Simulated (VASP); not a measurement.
CrBr2, 3 atoms in the cell. Symmetry: C2/m, No. 12, monoclinic system. Conventional cell: a = 7.489 Å, b = 3.662 Å, c = 6.507 Å, α = 90.00°, β = 96.41°, γ = 90.00°. Br (site symmetry m) is surrounded by 2 Cr at 2.55 Å. Around Cr (site symmetry 2/m) lie 4 Br at 2.55 Å. The cell is a database's computed one.

| Property | Result |
| --- | --- |
| Program | VASP 6.6.1 |
| Task | relaxation of cell and atoms |
| Functional | PBE |
| Potentials or basis | VASP PAW PBE potentials, release 64 (Br, Cr_pv) |
| Cutoff | 600 eV |
| k mesh | 6 × 6 × 3 |
| Occupations | fermi-dirac, width 0.05 eV |
| Spin | collinear spin, ferromagnetic start |
| Starting moments | [0.0, 0.0, 3.0] μB |
| Further INCAR settings | ALGO = Normal; EDIFF = 1e-07; IBRION = 2; EDIFFG = -0.01; NSW = 40; ISIF = 3 |

Potentials or basis: VASP PAW PBE potentials, release 64 (Br, Cr_pv).

Run with:

```console
$ cat potpaw_PBE.64/Br/POTCAR potpaw_PBE.64/Cr_pv/POTCAR > POTCAR
$ mpirun -np 1 vasp_std > vasp.out
```

Hardware: 1 thread of Intel(R) Xeon(R) 6975P-C (Granite Rapids), with other jobs on the host.

Problem. How long does it take, and how much memory?

Solution. Run time: 15 min on 1 thread of Intel(R) Xeon(R) 6975P-C (Granite Rapids), on a shared host, peak memory 0.39 GiB. Counts: scf iterations 170, k points 34, ion steps 15.
